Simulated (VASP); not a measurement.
# HfVF6 (Fm-3m) in VASP: single point with r2SCAN+U

Aim: the single point of HfVF6 with r2SCAN+U.

Everything below comes from runs of VASP 6.6.1. Logs are shortened: lines on timing, memory, paths and dates and some standing lists are left out, and cuts for length are marked.

## 1. The cell of the first run

It takes space group Fm-3m (No. 225, cubic). The conventional cell has a = 7.998 Å, b = 7.998 Å, c = 7.998 Å, α = 90.00°, β = 90.00°, γ = 90.00°. F (site symmetry 4mm) has 1 Hf at 1.96 Å and 1 V at 2.04 Å within 2.6 Å. V (site symmetry m-3m) has 6 F at 2.04 Å within 2.7 Å. Hf (site symmetry m-3m) has 6 F at 1.96 Å within 2.6 Å.

## 2. Single point, r2SCAN+U, collinear spin, ferromagnetic start

File POSCAR:

```
HfVF6
1.0
    0.0000000000      3.9991354900      3.9991354900
    3.9991354900      0.0000000000      3.9991354900
    3.9991354900      3.9991354900      0.0000000000
F V Hf
6 1 1
Direct
    0.2449100000      0.2449100000      0.7550900000
    0.7550900000      0.7550900000      0.2449100000
    0.7550900000      0.2449100000      0.2449100000
    0.2449100000      0.7550900000      0.7550900000
    0.2449100000      0.7550900000      0.2449100000
    0.7550900000      0.2449100000      0.7550900000
    0.5000000000      0.5000000000      0.5000000000
    0.0000000000      0.0000000000      0.0000000000
```

File INCAR.step1:

```
PREC     = Accurate       # precision mode
ENCUT    = 520            # plane-wave cutoff, eV
ISMEAR   = -1             # smearing method
SIGMA    = 0.1            # smearing width, eV
LREAL    = False          # projectors in reciprocal space
LASPH    = True           # aspherical terms in the spheres
NELM     = 150            # most SCF steps
ISPIN    = 2              # spin polarisation
MAGMOM   = 0.01 0.01 0.01 0.01 0.01 0.01 2.5 0.01 # initial moments
LMAXMIX  = 4              # l up to which the mixer works
LDAU     = True           # DFT+U
LDAUTYPE = 2            
LDAUL    = -1 2 -1        # shell
LDAUU    = 0 6.24 0       # U, eV
LDAUJ    = 0 0 0        
NBANDS   = 46             # bands
GGA      = PE             # functional
ALGO     = Normal         # electronic algorithm
EDIFF    = 1E-4           # SCF threshold, eV
LWAVE    = True           # write WAVECAR
LCHARG   = False          # write CHGCAR
```

File INCAR.step2:

```
PREC     = Accurate       # precision mode
ENCUT    = 520            # plane-wave cutoff, eV
EDIFF    = 1E-6           # SCF threshold, eV
ISMEAR   = -1             # smearing method
SIGMA    = 0.1            # smearing width, eV
LREAL    = False          # projectors in reciprocal space
LASPH    = True           # aspherical terms in the spheres
NELM     = 150            # most SCF steps
ALGO     = Normal         # electronic algorithm
ISIF     = 2              # what is computed and relaxed
LWAVE    = False          # write WAVECAR
LCHARG   = True           # write CHGCAR
ISPIN    = 2              # spin polarisation
MAGMOM   = 0.01 0.01 0.01 0.01 0.01 0.01 2.5 0.01 # initial moments
LORBIT   = 11             # projections on sites
LMAXMIX  = 4              # l up to which the mixer works
LDAU     = True           # DFT+U
LDAUTYPE = 2            
LDAUL    = -1 2 -1        # shell
LDAUU    = 0 6.24 0       # U, eV
LDAUJ    = 0 0 0        
LDAUPRINT= 1            
METAGGA  = R2SCAN         # meta-GGA
LMIXTAU  = True         
LELF     = True           # ELF
LVHAR    = True         
NBANDS   = 46             # bands
ISTART   = 1
```

File KPOINTS:

```
Automatic mesh
0
Gamma
  5 5 5
```

Potentials or basis: VASP PAW PBE potentials, release 64 (F, V_sv, Hf_pv).

Started as:

```bash
> cat potpaw_PBE.64/F/POTCAR potpaw_PBE.64/V_sv/POTCAR potpaw_PBE.64/Hf_pv/POTCAR > POTCAR
> cp INCAR.step1 INCAR
> mpirun -np 1 vasp_std > vasp.out
> cp INCAR.step2 INCAR
> mpirun -np 1 vasp_std > vasp.out
```

OUTCAR:

```text
PREC = Accurate
   ENCUT = 520
   EDIFF = 1E-6
   ISMEAR = -1
   LREAL = False
   LASPH = True
   NELM = 150
   ISIF = 2
   ISPIN = 2
   LORBIT = 11
   METAGGA = R2SCAN
   ISTART = 1

 ion  position               nearest neighbor table
   1  0.245  0.245  0.755-   8 1.96   7 2.04
   2  0.755  0.755  0.245-   8 1.96   7 2.04
   3  0.755  0.245  0.245-   8 1.96   7 2.04
   4  0.245  0.755  0.755-   8 1.96   7 2.04
   5  0.245  0.755  0.245-   8 1.96   7 2.04
   6  0.755  0.245  0.755-   8 1.96   7 2.04
   7  0.500  0.500  0.500-   1 2.04   2 2.04   3 2.04   4 2.04   5 2.04   6 2.04
   8  0.000  0.000  0.000-   1 1.96   2 1.96   3 1.96   4 1.96   5 1.96   6 1.96

  LATTYP: Found a face centered cubic cell.
 ALAT       =     7.9982709800

  Lattice vectors:

 A1 = (   0.0000000000,   3.9991354900,   3.9991354900)
 A2 = (   3.9991354900,   0.0000000000,   3.9991354900)
 A3 = (   3.9991354900,   3.9991354900,   0.0000000000)

Analysis of symmetry for initial positions (statically):
=====================================================================
 Subroutine PRICEL returns:
 Original cell was already a primitive cell.

 Routine SETGRP: Setting up the symmetry group for a
 face centered cubic supercell.

 Subroutine GETGRP returns: Found 48 space group operations
 (whereof 48 operations were pure point group operations)
 out of a pool of 48 trial point group operations.

The static configuration has the point symmetry O_h .

Analysis of symmetry for dynamics (positions and initial velocities):
=====================================================================
 Subroutine PRICEL returns:
 Original cell was already a primitive cell.

 Routine SETGRP: Setting up the symmetry group for a
 face centered cubic supercell.

 Subroutine GETGRP returns: Found 48 space group operations
 (whereof 48 operations were pure point group operations)
 out of a pool of 48 trial point group operations.

The dynamic configuration has the point symmetry O_h .

Analysis of structural, dynamic, and magnetic symmetry:
=====================================================================
 Subroutine PRICEL returns:
 Original cell was already a primitive cell.

 Routine SETGRP: Setting up the symmetry group for a
 face centered cubic supercell.

 Subroutine GETGRP returns: Found 48 space group operations
 (whereof 48 operations were pure point group operations)
 out of a pool of 48 trial point group operations.

The overall configuration has the point symmetry O_h .

 Subroutine INISYM returns: Found 48 space group operations
 (whereof 48 operations are pure point group operations),
 and found     1 'primitive' translations

----------------------------------------------------------------------------------------

                                     Primitive cell

  volume of cell :     127.9170

  direct lattice vectors                    reciprocal lattice vectors
     0.000000000  3.999135490  3.999135490    -0.125027022  0.125027022  0.125027022
     3.999135490  0.000000000  3.999135490     0.125027022 -0.125027022  0.125027022
     3.999135490  3.999135490  0.000000000     0.125027022  0.125027022 -0.125027022

  length of vectors
     5.655631648  5.655631648  5.655631648     0.216553154  0.216553154  0.216553154

  position of ions in fractional coordinates (direct lattice)
     0.244910000  0.244910000  0.755090000
     0.755090000  0.755090000  0.244910000
     0.755090000  0.244910000  0.244910000
     0.244910000  0.755090000  0.755090000
     0.244910000  0.755090000  0.244910000
     0.755090000  0.244910000  0.755090000
     0.500000000  0.500000000  0.500000000
     0.000000000  0.000000000  0.000000000

[... 95 lines left out ...]
   J (eV)           for each species LDAUJ =   0.0  0.0  0.0
   METAGGA = R2SCAN    functional components
   LHFCALC =     F    Hartree Fock is set to
   AEXX    =    0.0000 exact exchange contribution
   IVDW    =     0    specifies the selected vdW correction
   LEPSILON=     F    determine dielectric tensor
   LRPA    =     F    only Hartree local field effects (RPA)
 spin polarized calculation
  energy-cutoff  :      520.00
  volume of cell :      127.92
 maximum number of plane-waves:      3479
 NGX is ok and might be reduce to    42
   NGX = 21   NGY = 21   NGZ = 21

atom =   7  type =  2  l = 2

 onsite density matrix

spin component  1

  0.9374  0.0000  0.0000 -0.0000 -0.0000
  0.0000  0.9374  0.0000 -0.0000  0.0000
  0.0000  0.0000  0.0723  0.0000  0.0000
 -0.0000 -0.0000  0.0000  0.9374 -0.0000
 -0.0000  0.0000  0.0000 -0.0000  0.0723

spin component  2

  0.0124 -0.0000 -0.0000 -0.0000 -0.0000
 -0.0000  0.0124  0.0000 -0.0000 -0.0000
 -0.0000  0.0000  0.0647  0.0000 -0.0000
 -0.0000 -0.0000  0.0000  0.0124 -0.0000
 -0.0000 -0.0000 -0.0000 -0.0000  0.0647

 occupancies and eigenvectors

  o =  0.0124  v =  0.0000  0.0000  0.0000  0.0000  0.0000  0.0000 -1.0000  0.0000  0.0076  0.0000      0.0000  0.0000  0.0000  0.0000  0.0000  0.0000  0.0000  0.0000  0.0000  0.0000
  o =  0.0124  v =  0.0000  0.0000  0.0000  0.0000  0.0000  0.0000 -0.0076 -0.0000 -1.0000 -0.0000      0.0000  0.0000  0.0000  0.0000  0.0000  0.0000  0.0000  0.0000  0.0000  0.0000
  o =  0.0124  v =  0.0000  0.0000  0.0000  0.0000  0.0000  1.0000  0.0000  0.0000  0.0000  0.0000      0.0000  0.0000  0.0000  0.0000  0.0000  0.0000  0.0000  0.0000  0.0000  0.0000
  o =  0.0647  v =  0.0000  0.0000  0.0000  0.0000  0.0000  0.0000 -0.0000 -0.6513  0.0000 -0.7588      0.0000  0.0000  0.0000  0.0000  0.0000  0.0000  0.0000  0.0000  0.0000  0.0000
  o =  0.0647  v =  0.0000  0.0000  0.0000  0.0000  0.0000  0.0000 -0.0000  0.7588 -0.0000 -0.6513      0.0000  0.0000  0.0000  0.0000  0.0000  0.0000  0.0000  0.0000  0.0000  0.0000
  o =  0.0723  v =  0.0000  0.0000  0.8471 -0.0000 -0.5315  0.0000  0.0000  0.0000  0.0000  0.0000      0.0000  0.0000  0.0000  0.0000  0.0000  0.0000  0.0000  0.0000  0.0000  0.0000
  o =  0.0723  v =  0.0000 -0.0000 -0.5315 -0.0000 -0.8471  0.0000  0.0000  0.0000  0.0000  0.0000      0.0000  0.0000  0.0000  0.0000  0.0000  0.0000  0.0000  0.0000  0.0000  0.0000
  o =  0.9374  v =  0.0000  0.2695  0.0000  0.9630 -0.0000  0.0000  0.0000  0.0000  0.0000  0.0000      0.0000  0.0000  0.0000  0.0000  0.0000  0.0000  0.0000  0.0000  0.0000  0.0000
  o =  0.9374  v =  0.0000  0.9630 -0.0000 -0.2695 -0.0000  0.0000  0.0000  0.0000  0.0000  0.0000      0.0000  0.0000  0.0000  0.0000  0.0000  0.0000  0.0000  0.0000  0.0000  0.0000
  o =  0.9374  v =  1.0000  0.0000  0.0000  0.0000  0.0000  0.0000  0.0000  0.0000  0.0000  0.0000      0.0000  0.0000  0.0000  0.0000  0.0000  0.0000  0.0000  0.0000  0.0000  0.0000

 number of electron      65.0000009 magnetization       3.0000005

 Free energy of the ion-electron system (eV)
  ---------------------------------------------------
  ext. energy  EPLUGINS =         0.00000000
  ---------------------------------------------------
  free energy    TOTEN  =      -105.79482567 eV

  energy without entropy =     -105.79482567  energy(sigma->0) =     -105.79482567

 E-fermi :   2.3520     XC(G=0):  -8.8465

 val. band max:       -0.2540662928   @ k =  -0.4000   0.4000   0.0000
 cond. band min:       4.5068978339   @ k =   0.0000   0.0000   0.0000
 fundamental gap:      4.7609641266
 Fermi energy:         2.3519617756

 spin component 1

 k-point     1 :       0.0000    0.0000    0.0000
  band No.  band energies     occupation
      1     -64.7415      1.00000
      2     -37.6897      1.00000
      3     -37.6894      1.00000
      4     -37.6893      1.00000
      5     -32.2585      1.00000
      6     -32.2585      1.00000
[... 459 lines left out ...]
     43       9.0346      0.00000
     44      10.5890      0.00000
 Fermi energy:         2.3519617756

 spin component 2

 k-point     1 :       0.0000    0.0000    0.0000
  band No.  band energies     occupation
      1     -61.5145      1.00000
      2     -34.4096      1.00000
      3     -34.4095      1.00000
      4     -34.4094      1.00000
      5     -32.2427      1.00000
      6     -32.2427      1.00000
[... 459 lines left out ...]
     43       9.4393      0.00000
     44      10.8514      0.00000
 [bands above 44 left out]

------------------------ aborting loop because EDIFF is reached ----------------------------------------

  FORCE on cell =-STRESS in cart. coord.  units (eV):
  Direction    XX          YY          ZZ          XY          YZ          ZX
  --------------------------------------------------------------------------------------
  -------------------------------------------------------------------------------------
  Total        6.3308960      6.3308960      6.3308960      0.0000000     -0.0000000     -0.0000000
  in kB       79.2952931     79.2952931     79.2952931      0.0000000     -0.0000000     -0.0000000
  external PRESSURE =      79.2952931 kB  Pullay stress =       0.0000000 kB

 VOLUME and BASIS-vectors are now :
 -----------------------------------------------------------------------------
  energy-cutoff  :      520.00
  volume of cell :      127.92
      direct lattice vectors                 reciprocal lattice vectors
     0.000000000  3.999135490  3.999135490    -0.125027022  0.125027022  0.125027022
     3.999135490  0.000000000  3.999135490     0.125027022 -0.125027022  0.125027022
     3.999135490  3.999135490  0.000000000     0.125027022  0.125027022 -0.125027022

 POSITION                                       TOTAL-FORCE (eV/Angst)
 -----------------------------------------------------------------------------------
      3.99914      3.99914      1.95886        -0.000000      0.000000     -0.067572
      3.99914      3.99914      6.03941        -0.000000      0.000000      0.067572
      1.95886      3.99914      3.99914        -0.067572      0.000000     -0.000000
      6.03941      3.99914      3.99914         0.067572      0.000000     -0.000000
      3.99914      1.95886      3.99914        -0.000000     -0.067572     -0.000000
      3.99914      6.03941      3.99914        -0.000000      0.067572     -0.000000
      3.99914      3.99914      3.99914        -0.000000     -0.000000     -0.000000
      0.00000      0.00000      0.00000        -0.000000      0.000000     -0.000000
 -----------------------------------------------------------------------------------
    total drift:                                0.000000     -0.000000      0.000000

  FREE ENERGIE OF THE ION-ELECTRON SYSTEM (eV)
  ---------------------------------------------------
  free  energy   TOTEN  =      -105.7948256747 eV

  energy  without entropy=     -105.7948256747  energy(sigma->0) =     -105.79482567

 total charge

# of ion       s       p       d       tot
------------------------------------------
    1        1.741   4.442   0.000   6.184
    2        1.741   4.442   0.000   6.184
    3        1.741   4.442   0.000   6.184
    4        1.741   4.442   0.000   6.184
    5        1.741   4.442   0.000   6.184
    6        1.741   4.442   0.000   6.184
    7        2.119   6.115   3.102  11.336
    8        0.334   6.774   1.497   8.605
--------------------------------------------------
tot         12.903  39.543   4.599  57.044

 magnetization (x)

# of ion       s       p       d       tot
------------------------------------------
    1       -0.000   0.003   0.000   0.003
    2       -0.000   0.003   0.000   0.003
    3       -0.000   0.003   0.000   0.003
    4       -0.000   0.003   0.000   0.003
    5       -0.000   0.003   0.000   0.003
    6       -0.000   0.003   0.000   0.003
    7        0.013   0.012   2.780   2.805
    8       -0.001  -0.002   0.015   0.013
--------------------------------------------------
tot          0.011   0.030   2.795   2.835
```

Wall time 6.5 min (1 thread of AMD EPYC 7R43 (Zen 3), shared host); peak memory 0.36 GiB.

Results:

```yaml
Free_energy: -105.7948 eV
Pressure: 7.9 GPa
Largest_force: 0.068 eV/Å
Band_gap_on_the_k_mesh: 4.76 eV (least direct gap 5.08 eV)
Net_moment: 3.00 μB per cell
Site_moments: F +0.00; V +2.81; Hf +0.01 μB
Valence_electrons_inside_the_program's_atomic_spheres: F 6.18; V 11.34; Hf 8.61
```

Forces on the atoms (eV/Å):
```
F    0.000  0.000 -0.068
F    0.000  0.000  0.068
F   -0.068  0.000  0.000
F    0.068  0.000  0.000
F    0.000 -0.068  0.000
F    0.000  0.068  0.000
V    0.000  0.000  0.000
Hf   0.000  0.000  0.000
```

Eigenvalues of the final occupation matrices:
| site | spin | trace | eigenvalues |
| --- | --- | --- | --- |
| site 7 d | 1 | 2.96 | 0.07 0.07 0.94 0.94 0.94 |
| site 7 d | 2 | 0.17 | 0.01 0.01 0.01 0.06 0.06 |

Caveat: the cell stands under pressure; the PAW data sets were made with another functional, which shifts forces and pressure a little; spin-orbit coupling is left out, which moves the levels of the heavy elements; an odd mesh through Γ misses points on the zone boundary, where band edges can lie.
